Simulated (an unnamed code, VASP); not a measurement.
# Mn2Ga2S5 in two plane-wave programs

Wanted: the spread between two codes on one cell, functional and k mesh. The cell is taken from a series of VASP runs on this material, whose earlier steps may have relaxed, scaled or displaced it; both programs get it as it stands.

Calculated with the unnamed code; plane waves, with VASP 6.6.1 beside it; single point at PBEsol, DFT+U and band structure at PBEsol, DFT+U.

In doubt: warnings of the run leave room for a lower electronic state, so energies may not be the lowest and differences between runs may mislead.

## 1. The structure

Symmetry: P-3m1, No. 164, trigonal system. Conventional cell: a = 3.678 Å, b = 3.678 Å, c = 15.262 Å, α = 90.00°, β = 90.00°, γ = 120.00°. Mn has 6 S at 2.51 to 2.61 Å nearest. Ga has 4 S at 2.19 to 2.35 Å nearest. Nearest to S lie 6 Mn at 2.61 Å. S has 1 Ga at 2.19 Å and 3 Mn at 2.51 Å nearest. Nearest to S lie 3 Ga at 2.35 Å. Farther neighbours and most contacts between anions are not listed.

Coordinates:

```
Mn Ga S
1.0
     3.67777    0.00000    0.00000
    -1.83889    3.18505    0.00000
     0.00000    0.00000   15.26225
Mn Ga S
2 2 5
Cartesian
  0.0000 2.1234 6.1211
  1.8389 1.0617 9.1411
  0.0000 2.1234 12.6684
  1.8389 1.0617 2.5939
  0.0000 0.0000 7.6311
  0.0000 2.1234 10.4789
  1.8389 1.0617 4.7834
  0.0000 2.1234 1.5888
  1.8389 1.0617 13.6735
```

## 2. VASP: single point, PBEsol, DFT+U

With cell and atoms fixed, the geometry can't cause a difference; cores, projectors, grids and the points listed under the comparison can.

Lines of VASP's logs that name or quote its potential files are left out.

INCAR

```
SYSTEM = Mn2Ga2S5
PREC = Accurate
ENCUT = 400
EDIFF = 1E-06
NELM = 100
ISMEAR = 0
SIGMA = 0.05
LREAL = .FALSE.
ALGO = Normal
GGA = PS
NBANDS = 60
ISPIN = 2
MAGMOM = 4 4 0 0 0 0 0 0 0
LDAU = .TRUE.
LDAUTYPE = 2
LDAUL = 2 -1 -1
LDAUU = 3 0 0
LDAUJ = 0 0 0
LDAUPRINT = 1
LASPH = .TRUE.
LMAXMIX = 4
LORBIT = 11
LWAVE = .FALSE.
LCHARG = .TRUE.
ISIF = 2
LELF = .TRUE.
LVHAR = .TRUE.
```

POSCAR

```
Mn2Ga2S5
1.0
    3.6777737886      0.0000000000      0.0000000000
   -1.8388868943      3.1850455303      0.0000000000
    0.0000000000      0.0000000000     15.2622548841
Mn Ga S
2 2 5
Direct
    0.3333333300      0.6666666700      0.4010638604
    0.6666666700      0.3333333300      0.5989361396
    0.3333333300      0.6666666700      0.8300474443
    0.6666666700      0.3333333300      0.1699525557
    0.0000000000      0.0000000000      0.5000000000
    0.3333333300      0.6666666700      0.6865869168
    0.6666666700      0.3333333300      0.3134130832
    0.3333333300      0.6666666700      0.1040994501
    0.6666666700      0.3333333300      0.8959005499
```

KPOINTS

```
Automatic mesh
0
Gamma
6 6 2
0 0 0
```

Potentials, in the order of the species: Mn_pv, Ga_d and S (PBE family, release 64).

Run with:

```bash
$ mpirun -np 8 vasp_std
```

Numbers of over 12 decimals in the logs are rounded to 6 here.

What it wrote:

```text
[banner, memory and clock lines left out]
running    8 mpi-ranks, on    1 nodes
 distrk:  each k-point on    8 cores,    1 groups
 distr:  one band on    1 cores,    8 groups

 POSCAR found type information on POSCAR MnGaS
 POSCAR found :  3 types and       9 ions
|                                                                             |
|           W    W    AA    RRRRR   N    N  II  N    N   GGGG   !!!           |
|           W    W   A  A   R    R  NN   N  II  NN   N  G    G  !!!           |
|           W    W  A    A  R    R  N N  N  II  N N  N  G       !!!           |
|           W WW W  AAAAAA  RRRRR   N  N N  II  N  N N  G  GGG   !            |
|           WW  WW  A    A  R   R   N   NN  II  N   NN  G    G                |
|           W    W  A    A  R    R  N    N  II  N    N   GGGG   !!!           |
|                                                                             |
|     For optimal performance we recommend to set                             |
|       NCORE = 2 up to number-of-cores-per-socket                            |
|     NCORE specifies how many cores store one orbital (NPAR=cpu/NCORE).      |
|     This setting can greatly improve the performance of VASP for DFT.       |
|     The default, NCORE=1 might be grossly inefficient on modern             |
|     multi-core architectures or massively parallel machines. Do your        |
|     Unfortunately you need to use the default for GW and RPA                |
|     calculations (for HF NCORE is supported but not extensively tested      |
|     yet).                                                                   |
|                                                                             |

|                                                                             |
|               ----> ADVICE to this user running VASP <----                  |
|                                                                             |
|     You enforced a specific xc type in the INCAR file but a different       |
|     [... a line on the potential file left out ...]
|     I HOPE YOU KNOW WHAT YOU ARE DOING!                                     |
|                                                                             |

 LDA part: xc-table for (Slater+PW92), standard interpolation
|                                                                             |
|           W    W    AA    RRRRR   N    N  II  N    N   GGGG   !!!           |
|           W    W   A  A   R    R  NN   N  II  NN   N  G    G  !!!           |
|           W    W  A    A  R    R  N N  N  II  N N  N  G       !!!           |
|           W WW W  AAAAAA  RRRRR   N  N N  II  N  N N  G  GGG   !            |
|           WW  WW  A    A  R   R   N   NN  II  N   NN  G    G                |
|           W    W  A    A  R    R  N    N  II  N    N   GGGG   !!!           |
|                                                                             |
|     The number of bands has been changed from the values supplied in        |
|     The orbitals not found in the WAVECAR file will be initialized with     |
|     random numbers, which is usually adequate. For correlated               |
|     calculations, however, you should redo the groundstate calculation.     |
|     I found NBANDS = 60. Now, NBANDS = 64.                                  |
|                                                                             |

 POSCAR, INCAR and KPOINTS ok, starting setup
 FFT: planning ... GRIDC
 FFT: planning ... GRID_SOFT
 FFT: planning ... GRID
 WAVECAR not read
 entering main loop
       N       E                     dE             d eps       ncg     rms          rms(c)
DAV:   1     0.818866147808E+03    0.81887E+03   -0.33132E+04  4352   0.140E+03
DAV:   2     0.792885430644E+02   -0.73958E+03   -0.67431E+03  3736   0.476E+02
DAV:   3    -0.438755789499E+02   -0.12316E+03   -0.11960E+03  4032   0.150E+02
DAV:   4    -0.517616551437E+02   -0.78861E+01   -0.78153E+01  4472   0.407E+01
DAV:   5    -0.520032347764E+02   -0.24158E+00   -0.24124E+00  4472   0.709E+00    0.215E+01
DAV:   6    -0.512110622414E+02    0.79217E+00   -0.23946E+01  4216   0.356E+01    0.227E+01
DAV:   7    -0.513572927715E+02   -0.14623E+00   -0.31008E+00  4168   0.108E+01    0.127E+01
DAV:   8    -0.511345330338E+02    0.22276E+00   -0.58586E-01  4736   0.732E+00    0.675E+00
DAV:   9    -0.512195007580E+02   -0.84968E-01   -0.38191E-01  4912   0.372E+00    0.194E+00
DAV:  10    -0.512277961057E+02   -0.82953E-02   -0.15800E-01  4208   0.266E+00    0.104E+00
DAV:  11    -0.512366007465E+02   -0.88046E-02   -0.12841E-02  4688   0.499E-01    0.561E-01
DAV:  12    -0.512439921377E+02   -0.73914E-02   -0.44576E-03  4112   0.260E-01    0.305E-01
DAV:  13    -0.512463142896E+02   -0.23222E-02   -0.83913E-04  4600   0.162E-01    0.193E-01
DAV:  14    -0.512474684736E+02   -0.11542E-02   -0.27736E-04  4256   0.823E-02    0.126E-01
DAV:  15    -0.512483745024E+02   -0.90603E-03   -0.60202E-04  4096   0.941E-02    0.486E-02
DAV:  16    -0.512484179061E+02   -0.43404E-04   -0.55206E-05  4640   0.292E-02    0.257E-02
DAV:  17    -0.512484324838E+02   -0.14578E-04   -0.13384E-05  3856   0.188E-02    0.144E-02
DAV:  18    -0.512484344965E+02   -0.20126E-05   -0.24759E-06  3848   0.760E-03    0.713E-03
DAV:  19    -0.512484348545E+02   -0.35801E-06   -0.56072E-07  2488   0.305E-03
   1 F= -.51248435E+02 E0= -.51248293E+02  d E =-.283999E-03  mag=     9.9965
```

From OUTCAR (step 2):

```text
ion  position               nearest neighbor table
   1  0.333  0.667  0.401-   7 2.51   7 2.51   7 2.51   5 2.61   5 2.61   5 2.61
   2  0.667  0.333  0.599-   6 2.51   6 2.51   6 2.51   5 2.61   5 2.61   5 2.61
   3  0.333  0.667  0.830-   6 2.19   9 2.35   9 2.35   9 2.35
   4  0.667  0.333  0.170-   7 2.19   8 2.35   8 2.35   8 2.35
   5  0.000  0.000  0.500-   1 2.61   2 2.61   1 2.61   2 2.61   2 2.61   1 2.61
   6  0.333  0.667  0.687-   3 2.19   2 2.51   2 2.51   2 2.51
   7  0.667  0.333  0.313-   4 2.19   1 2.51   1 2.51   1 2.51
   8  0.333  0.667  0.104-   4 2.35   4 2.35   4 2.35
   9  0.667  0.333  0.896-   3 2.35   3 2.35   3 2.35

  LATTYP: Found a hexagonal cell.
 ALAT       =     3.6777737886
 C/A-ratio  =     4.1498623247

 Subroutine GETGRP returns: Found 12 space group operations
 (whereof 12 operations were pure point group operations)

The static configuration has the point symmetry D_3d.

 Found     14 irreducible k-points:

   k-points           NKPTS =     14   k-points in BZ     NKDIM =     14   number of bands    NBANDS=     64

   dimension x,y,z NGX =    24 NGY =   24 NGZ =  100
   dimension x,y,z NGXF=    48 NGYF=   48 NGZF=  200

   ENCUT  =  400.0 eV  29.40 Ry    5.42 a.u.   6.00  6.00 24.89*2*pi/ulx,y,z

   NELECT =      82.0000    total number of electrons

 k-points in reciprocal lattice and weights: Automatic mesh
   0.00000000  0.00000000  0.00000000       0.014
   0.16666667  0.00000000  0.00000000       0.083
   0.33333333  0.00000000  0.00000000       0.083
   0.50000000 -0.00000000  0.00000000       0.042
   0.16666667  0.16666667  0.00000000       0.083
   0.33333333  0.16666667  0.00000000       0.167
   0.33333333  0.33333333  0.00000000       0.028
   0.00000000  0.00000000  0.50000000       0.014
   0.16666667  0.00000000  0.50000000       0.083
[...]
0.33333333  0.16666667  0.50000000       0.167
   0.33333333  0.33333333  0.50000000       0.028

atom =   1  type =  1  l = 2

 onsite density matrix

spin component  1

  0.9314 -0.0000  0.0000  0.0104 -0.0000
 -0.0000  0.9433 -0.0000  0.0000  0.0104
  0.0000 -0.0000  0.9231 -0.0000 -0.0000
  0.0104  0.0000 -0.0000  0.9433 -0.0000
 -0.0000  0.0104 -0.0000 -0.0000  0.9314

spin component  2

  0.0462  0.0000 -0.0000  0.0384 -0.0000
  0.0000  0.0739 -0.0000 -0.0000  0.0384
 -0.0000 -0.0000  0.0152  0.0000 -0.0000
  0.0384 -0.0000  0.0000  0.0739  0.0000
 -0.0000  0.0384 -0.0000  0.0000  0.0462

 occupancies and eigenvectors

  o =  0.0152  v =  0.0000  0.0000  0.0000  0.0000  0.0000  0.0000 -0.0000  1.0000 -0.0000  0.0000      0.0000  0.0000  0.0000  0.0000  0.0000  0.0000  0.0000  0.0000  0.0000  0.0000
  o =  0.0193  v =  0.0000  0.0000  0.0000  0.0000  0.0000  0.0048 -0.5748 -0.0000 -0.0034  0.8182      0.0000  0.0000  0.0000  0.0000  0.0000  0.0000  0.0000  0.0000  0.0000  0.0000
  o =  0.0193  v =  0.0000  0.0000  0.0000  0.0000  0.0000  0.8182  0.0034 -0.0000 -0.5748 -0.0048      0.0000  0.0000  0.0000  0.0000  0.0000  0.0000  0.0000  0.0000  0.0000  0.0000
  o =  0.1008  v =  0.0000  0.0000  0.0000  0.0000  0.0000  0.0016 -0.8183  0.0000  0.0023 -0.5748      0.0000  0.0000  0.0000  0.0000  0.0000  0.0000  0.0000  0.0000  0.0000  0.0000
  o =  0.1008  v =  0.0000  0.0000  0.0000  0.0000  0.0000 -0.5748 -0.0023  0.0000 -0.8183 -0.0016      0.0000  0.0000  0.0000  0.0000  0.0000  0.0000  0.0000  0.0000  0.0000  0.0000
  o =  0.9231  v = -0.0000 -0.0000  1.0000  0.0000  0.0000  0.0000  0.0000  0.0000  0.0000  0.0000      0.0000  0.0000  0.0000  0.0000  0.0000  0.0000  0.0000  0.0000  0.0000  0.0000
  o =  0.9254  v = -0.0012  0.5014  0.0000  0.0007 -0.8652  0.0000  0.0000  0.0000  0.0000  0.0000      0.0000  0.0000  0.0000  0.0000  0.0000  0.0000  0.0000  0.0000  0.0000  0.0000
  o =  0.9254  v = -0.8652 -0.0007 -0.0000  0.5014  0.0012  0.0000  0.0000  0.0000  0.0000  0.0000      0.0000  0.0000  0.0000  0.0000  0.0000  0.0000  0.0000  0.0000  0.0000  0.0000
  o =  0.9493  v =  0.0000  0.8652 -0.0000  0.0000  0.5014  0.0000  0.0000  0.0000  0.0000  0.0000      0.0000  0.0000  0.0000  0.0000  0.0000  0.0000  0.0000  0.0000  0.0000  0.0000
  o =  0.9493  v =  0.5014 -0.0000 -0.0000  0.8652 -0.0000  0.0000  0.0000  0.0000  0.0000  0.0000      0.0000  0.0000  0.0000  0.0000  0.0000  0.0000  0.0000  0.0000  0.0000  0.0000

atom =   2  type =  1  l = 2

 onsite density matrix

spin component  1

spin component  2

 occupancies and eigenvectors

[...]
o =  0.1008  v =  0.0000  0.0000  0.0000  0.0000  0.0000 -0.5748 -0.0019  0.0000 -0.8183 -0.0014      0.0000  0.0000  0.0000  0.0000  0.0000  0.0000  0.0000  0.0000  0.0000  0.0000
  o =  0.9231  v =  0.0000  0.0000 -1.0000  0.0000 -0.0000  0.0000  0.0000  0.0000  0.0000  0.0000      0.0000  0.0000  0.0000  0.0000  0.0000  0.0000  0.0000  0.0000  0.0000  0.0000
  o =  0.9254  v =  0.0000 -0.5014 -0.0000  0.0000  0.8652  0.0000  0.0000  0.0000  0.0000  0.0000      0.0000  0.0000  0.0000  0.0000  0.0000  0.0000  0.0000  0.0000  0.0000  0.0000
  o =  0.9254  v = -0.8652 -0.0000  0.0000  0.5014 -0.0000  0.0000  0.0000  0.0000  0.0000  0.0000      0.0000  0.0000  0.0000  0.0000  0.0000  0.0000  0.0000  0.0000  0.0000  0.0000
  o =  0.9493  v =  0.0000 -0.8652  0.0000 -0.0000 -0.5014  0.0000  0.0000  0.0000  0.0000  0.0000      0.0000  0.0000  0.0000  0.0000  0.0000  0.0000  0.0000  0.0000  0.0000  0.0000
  o =  0.9493  v =  0.5014 -0.0000  0.0000  0.8652 -0.0000  0.0000  0.0000  0.0000  0.0000  0.0000      0.0000  0.0000  0.0000  0.0000  0.0000  0.0000  0.0000  0.0000  0.0000  0.0000

 average (electrostatic) potential at core
       1 -69.2675       2 -69.2675       3 -65.9641       4 -65.9641       5 -85.9458
       6 -86.2090       7 -86.2090       8 -87.4279       9 -87.4279

 E-fermi :   5.4147

 spin component 1
 k-point     1 :       0.0000    0.0000    0.0000
  band No.  band energies     occupation
    ...
     42       3.9773      1.00000
     43       4.6265      1.00000
     44       4.6265      1.00000
     45       5.3517      0.96253
     46       5.3517      0.96253
     47       5.4970      0.00993
     48       6.0058      0.00000
     49       8.2126      0.00000
     50       8.8328      0.00000
     51       9.1400      0.00000
    ...

 k-point     2 :       0.1667    0.0000    0.0000
  band No.  band energies     occupation
    ...
     42       3.7365      1.00000
     43       3.8968      1.00000
     44       4.3894      1.00000
     45       4.4320      1.00000
     46       5.2593      0.99999
     47       6.6322      0.00000
     48       6.8645      0.00000
     49       8.4012      0.00000
     50       8.6585      0.00000
     51       9.2780      0.00000
    ...

 k-point     3 :       0.3333    0.0000    0.0000
  band No.  band energies     occupation
    ...
     42       3.0166      1.00000
     43       3.3043      1.00000
     44       4.0706      1.00000
     45       4.1979      1.00000
     46       5.2291      1.00000
     47       6.3705      0.00000
     48       6.6191      0.00000
     49       7.4664      0.00000
     50       8.2097      0.00000
     51       8.7728      0.00000
    ...

 k-point     4 :       0.5000   -0.0000    0.0000
  band No.  band energies     occupation
    ...
     42       2.4982      1.00000
     43       2.8058      1.00000
     44       3.8788      1.00000
     45       4.5804      1.00000
     46       5.2417      1.00000
     47       6.0134      0.00000
     48       6.4254      0.00000
     49       6.9003      0.00000
     50       7.6442      0.00000
     51       8.2922      0.00000
    ...

 k-point     5 :       0.1667    0.1667    0.0000
  band No.  band energies     occupation
    ...
     42       3.1575      1.00000
     43       3.2292      1.00000
     44       4.2127      1.00000
     45       4.2767      1.00000
     46       4.6774      1.00000
     47       7.4074      0.00000
     48       7.4413      0.00000
     49       8.2511      0.00000
     50       8.5753      0.00000
     51       9.0057      0.00000
    ...

 k-point     6 :       0.3333    0.1667    0.0000
  band No.  band energies     occupation
    ...
     42       2.4411      1.00000
     43       3.1460      1.00000
     44       3.3032      1.00000
     45       4.2872      1.00000
     46       4.7350      1.00000
     47       7.0434      0.00000
     48       7.5134      0.00000
     49       7.7037      0.00000
     50       8.0518      0.00000
     51       9.0631      0.00000
    ...

  Total        0.0329510      0.0329510     -0.0076189      0.0000000      0.0000000      0.0000000
  in kB        0.2952972      0.2952972     -0.0682780      0.0000000      0.0000000      0.0000000
  external PRESSURE =       0.1741054 kB  Pullay stress =       0.0000000 kB

  energy-cutoff  :      400.00
  volume of cell :      178.78
      direct lattice vectors                 reciprocal lattice vectors
     3.677773789  0.000000000  0.000000000     0.271903618  0.156983627  0.000000000
    -1.838886894  3.185045530  0.000000000     0.000000000  0.313967254  0.000000000
     0.000000000  0.000000000 15.262254884     0.000000000  0.000000000  0.065521118

 POSITION                                       TOTAL-FORCE (eV/Angst)
 -----------------------------------------------------------------------------------
     -0.00000      2.12336      6.12114         0.000000     -0.000000     -0.004158
      1.83889      1.06168      9.14112        -0.000000      0.000000      0.004158
     -0.00000      2.12336     12.66840         0.000000      0.000000      0.002982
      1.83889      1.06168      2.59386         0.000000      0.000000     -0.002982
      0.00000      0.00000      7.63113        -0.000000      0.000000      0.000000
     -0.00000      2.12336     10.47886        -0.000000      0.000000      0.002367
      1.83889      1.06168      4.78339         0.000000     -0.000000     -0.002367
     -0.00000      2.12336      1.58879        -0.000000     -0.000000      0.004371
      1.83889      1.06168     13.67346         0.000000      0.000000     -0.004371
 -----------------------------------------------------------------------------------
    total drift:                                0.000000      0.000000     -0.000000

  FREE ENERGIE OF THE ION-ELECTRON SYSTEM (eV)
  ---------------------------------------------------
  free  energy   TOTEN  =       -51.2484348545 eV

  energy  without entropy=      -51.2481508551  energy(sigma->0) =      -51.24829285

 total charge
# of ion       s       p       d       tot
------------------------------------------
    1        0.233   6.195   4.909  11.336
    2        0.233   6.195   4.909  11.336
    3        0.832   0.770  10.057  11.659
    4        0.832   0.770  10.057  11.659
    5        1.319   2.422   0.000   3.740
    6        1.320   2.435   0.000   3.755
    7        1.320   2.435   0.000   3.755
    8        1.338   2.355   0.000   3.692
    9        1.338   2.355   0.000   3.692
--------------------------------------------------
tot          8.762  25.931  29.932  64.626

 magnetization (x)
# of ion       s       p       d       tot
------------------------------------------
    1        0.041   0.037   4.407   4.485
    2        0.041   0.037   4.407   4.485
    3        0.012   0.010   0.004   0.026
    4        0.012   0.010   0.004   0.026
    5        0.021   0.066   0.000   0.087
    6        0.016   0.033   0.000   0.048
    7        0.016   0.033   0.000   0.048
    8        0.001   0.017   0.000   0.018
    9        0.001   0.017   0.000   0.018
--------------------------------------------------
tot          0.161   0.259   8.822   9.242

[... 6 further parts left out ...]
```

With spin, VASP writes an ELF for each channel.

[end of part 1 of 3]

[Lines on the potential files, build, host, timing and source positions are cut from VASP's logs without a mark.]

[Logs are printed without paths, hosts, clocks, repeated set-up lines and the standing remarks that a program may print on its own settings, such as how far it seeks lower states.]

[Hosts, paths, dates, database ids (printed as entryN), source tags and the programs' standing remarks are cut or masked in the printed files.]
